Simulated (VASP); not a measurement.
# GaN (Cm) in VASP: single point with PBE

Aim: the single point of GaN with PBE.

Everything below comes from runs of VASP 6.6.1. Logs are shortened: lines on timing, memory, paths and dates and some standing lists are left out, and cuts for length are marked.

**1. The cell of the first run**

Symmetry: Cm, No. 8, monoclinic system. Conventional cell: a = 6.005 Å, b = 3.399 Å, c = 5.114 Å, α = 90.00°, β = 93.68°, γ = 90.00°. Ga (site symmetry m) has 4 N at 1.85 to 2.08 Å within 2.5 Å. Ga (site symmetry m) has 4 N at 1.97 to 2.12 Å within 2.6 Å. N (site symmetry m) has 4 Ga at 1.85 to 2.12 Å within 2.5 Å. Within 2.6 Å of N (site symmetry m) lie 4 Ga at 1.97 to 2.08 Å.

**2. Single point, PBE (strained and its atoms moved)**

The input, INCAR:

```
ALGO = Normal
EDIFF = 1E-7
ENCUT = 520
GGA = PE
ISIF = 2
ISMEAR = 0
LASPH = True
LCHARG = True
LELF = True
LREAL = False
LVHAR = True
LWAVE = False
NBANDS = 26
NELM = 60
PREC = Accurate
SIGMA = 0.02
```

The input, KPOINTS:

```
k-points
0
Gamma
  12 12 6
```

The input, POSCAR:

```
GaN
1.0
    3.4488050318     -0.0285881969      0.0918701902
   -1.7491606208      2.9724882984     -0.0918711561
    0.1492457400     -0.0861688800      5.1109821000
Ga N
2 2
Direct
    0.3281491746      0.6718508254      0.0044463787
    0.6613928704      0.3386071296      0.4982704246
    0.3473650263      0.6526349737      0.3633307818
    0.6630929286      0.3369070714      0.8839524148
```

Potentials or basis: VASP PAW PBE potentials, release 64 (Ga_d, N).

The run is started by

```sh
$ cat potpaw_PBE.64/Ga_d/POTCAR potpaw_PBE.64/N/POTCAR > POTCAR
$ mpirun -np 1 vasp_std > vasp.out
```

OUTCAR:

```text
EDIFF = 1E-7
   ENCUT = 520
   GGA = PE
   ISIF = 2
   ISMEAR = 0
   LASPH = True
   LREAL = False
   NELM = 60
   PREC = Accurate

 ion  position               nearest neighbor table
   1  0.328  0.672  0.004-   3 1.85   4 2.07   4 2.08   4 2.08
   2  0.661  0.339  0.498-   4 1.97   3 2.05   3 2.12   3 2.12
   3  0.347  0.653  0.363-   1 1.85   2 2.05   2 2.12   2 2.12
   4  0.663  0.337  0.884-   2 1.97   1 2.07   1 2.08   1 2.08

  LATTYP: Found a base centered monoclinic cell.
 ALAT       =     6.0049203108
 B/A-ratio  =     0.5660881916
 C/A-ratio  =     0.8516160842
 COS(beta)  =    -0.0642647314

  Lattice vectors:

 A1 = (  -1.7491606208,   2.9724882984,  -0.0918711561)
 A2 = (  -3.4488050318,   0.0285881969,  -0.0918701902)
 A3 = (   0.1492457400,  -0.0861688800,   5.1109821000)

Analysis of symmetry for initial positions (statically):
=====================================================================
 Subroutine PRICEL returns:
 Original cell was already a primitive cell.

 Routine SETGRP: Setting up the symmetry group for a
 base centered monoclinic supercell.

 Subroutine GETGRP returns: Found  2 space group operations
 (whereof  2 operations were pure point group operations)
 out of a pool of  4 trial point group operations.

The static configuration has the point symmetry C_1h.

Analysis of symmetry for dynamics (positions and initial velocities):
=====================================================================
 Subroutine PRICEL returns:
 Original cell was already a primitive cell.

 Routine SETGRP: Setting up the symmetry group for a
 base centered monoclinic supercell.

 Subroutine GETGRP returns: Found  2 space group operations
 (whereof  2 operations were pure point group operations)
 out of a pool of  4 trial point group operations.

The dynamic configuration has the point symmetry C_1h.

 Subroutine INISYM returns: Found  2 space group operations
 (whereof  2 operations are pure point group operations),
 and found     1 'primitive' translations

----------------------------------------------------------------------------------------

                                     Primitive cell

  volume of cell :      52.0860

[... 88 lines left out ...]
   LSORBIT =      F    spin-orbit coupling
   LASPH  =      T    aspherical Exc in radial PAW
   ENCUT  =  520.0 eV  38.22 Ry    6.18 a.u.   6.41  6.42  9.51*2*pi/ulx,y,z
   NELM   =     60;   NELMIN=  2; NELMDL= -5     # of ELM steps
   EDIFF  = 0.1E-06   stopping-criterion for ELM
   LREAL  =      F    real-space projection
   EDIFFG = 0.1E-05   stopping-criterion for IOM
   NSW    =      0    number of steps for IOM
   IBRION =     -1    ionic relax: 0-MD 1-quasi-New 2-CG
   NFREE  =      0    steps in history (QN), initial steepest desc. (CG)
   ISIF   =      2    stress and relaxation
   ISYM   =      2    0-nonsym 1-usesym 2-fastsym
   POTIM  = 0.5000    time-step for ionic-motion
   TEBEG  =    0.0;   TEEND  =   0.0 temperature during run
   PSTRESS=    0.0 pullay stress
   NELECT =      36.0000    total number of electrons
   NUPDOWN=      -1.0000    fix difference up-down
   EMIN   =  10.00;   EMAX   =-10.00  energy-range for DOS
   EFERMI =   0.00;   METHOD = LEGACY
   ISMEAR =     0;   SIGMA  =   0.02  broadening in eV -4-tet -1-fermi 0-gaus
   EFERMI_NEDOS =   21; number of points for ismear=-14 and -15
   IALGO  =     38    algorithm
   IMIX   =      4    mixing-type and parameters
     AMIX     =   0.40;   BMIX     =  1.00
     AMIX_MAG =   1.60;   BMIX_MAG =  1.00
  volume/ion in A,a.u.               =      13.02        87.87
  Fermi-wavevector in a.u.,A,eV,Ry     =   1.447445  2.735274 28.505515  2.095096
  Thomas-Fermi vector in A             =   2.565399
   LORBIT       =      0    0 simple, 1 ext, 2 COOP (PROOUT), +10 PAW based schemes
   GGA     = PE    functional components
   LHFCALC =     F    Hartree Fock is set to
   AEXX    =    0.0000 exact exchange contribution
   IVDW    =     0    specifies the selected vdW correction
   LEPSILON=     F    determine dielectric tensor
   LRPA    =     F    only Hartree local field effects (RPA)
 non-spin polarized calculation
 Gauss-broadening in eV      SIGMA  =   0.02
  energy-cutoff  :      520.00
  volume of cell :       52.09
 maximum number of plane-waves:      1421
 NGX is ok and might be reduce to    28
   NGX = 13   NGY = 13   NGZ = 19

 number of electron      36.0000000 magnetization

 Free energy of the ion-electron system (eV)
  ---------------------------------------------------
  ext. energy  EPLUGINS =         0.00000000
  ---------------------------------------------------
  free energy    TOTEN  =       -23.65443590 eV

  energy without entropy =      -23.65443590  energy(sigma->0) =      -23.65443590

 E-fermi :   4.3785     XC(G=0): -10.9806

 val. band max:        4.2451143450   @ k =   0.0000   0.0000   0.0000
 cond. band min:       4.9815547961   @ k =   0.0000   0.0000   0.0000
 fundamental gap:      0.7364404512
 Fermi energy:         4.3784549754

 k-point     1 :       0.0000    0.0000    0.0000
  band No.  band energies     occupation
      1     -11.0806      2.00000
      2     -10.5076      2.00000
      3      -9.4865      2.00000
      4      -9.4779      2.00000
      5      -9.4145      2.00000
      6      -9.3591      2.00000
[... 685 lines left out ...]
     25      14.3597      0.00000
     26      16.3055      0.00000

 [... further k-points ...]

------------------------ aborting loop because EDIFF is reached ----------------------------------------

  FORCE on cell =-STRESS in cart. coord.  units (eV):
  Direction    XX          YY          ZZ          XY          YZ          ZX
  --------------------------------------------------------------------------------------
  -------------------------------------------------------------------------------------
  Total       -6.7430707     -6.4112488      2.2330887      0.2874802      0.8256812     -1.4301004
  in kB     -207.4183921   -197.2114748     68.6903172      8.8429554     25.3981411    -43.9902140
  external PRESSURE =    -111.9798499 kB  Pullay stress =       0.0000000 kB

 VOLUME and BASIS-vectors are now :
 -----------------------------------------------------------------------------
  energy-cutoff  :      520.00
  volume of cell :       52.09
      direct lattice vectors                 reciprocal lattice vectors
     3.448805032 -0.028588197  0.091870190     0.291525881  0.171374585 -0.005623545
    -1.749160621  2.972488298 -0.091871156     0.002653254  0.338153600  0.005623641
     0.149245740 -0.086168880  5.110982100    -0.005192501  0.002997926  0.195859282

 POSITION                                       TOTAL-FORCE (eV/Angst)
 -----------------------------------------------------------------------------------
     -0.04279      1.98730     -0.00885         0.000373     -0.000215     -1.745553
      1.76310      0.94466      2.57631         0.483432     -0.279112     -0.254487
      0.11066      1.89871      1.82893        -0.553068      0.319316      2.300216
      1.82950      0.90633      4.54783         0.069263     -0.039989     -0.300176
 -----------------------------------------------------------------------------------
    total drift:                                0.000124     -0.000042      0.000042

  FREE ENERGIE OF THE ION-ELECTRON SYSTEM (eV)
  ---------------------------------------------------
  free  energy   TOTEN  =       -23.6544359031 eV

  energy  without entropy=      -23.6544359031  energy(sigma->0) =      -23.65443590
```

stdout:

```text
POSCAR found type information on POSCAR GaN
 POSCAR found :  2 types and       4 ions
 scaLAPACK will be used
 LDA part: xc-table for (Slater+PW92), standard interpolation
 POSCAR, INCAR and KPOINTS ok, starting setup
 FFT: planning ... GRIDC
 FFT: planning ... GRID_SOFT
 FFT: planning ... GRID
 WAVECAR not read
 entering main loop
```

It took 5.2 min on 1 thread of Intel Xeon Platinum 8259CL at 2.50GHz (Skylake/Cascade Lake), shared host; peak memory 0.38 GiB.

Results:

| Quantity | Value |
| --- | --- |
| Free energy | -23.6544 eV |
| Pressure | -11.2 GPa |
| Largest force | 2.387 eV/Å |
| Band gap on the k mesh | 0.74 eV, direct |

Forces in eV/Å, atoms in the order of the input:
```
Ga   0.000  0.000 -1.746
Ga   0.483 -0.279 -0.254
N   -0.553  0.319  2.300
N    0.069 -0.040 -0.300
```

Caveat: the cell differs from its parent crystal (strained and its atoms moved); forces of over 1 eV/Å act on the atoms, so gaps and moduli don't describe the material at rest.
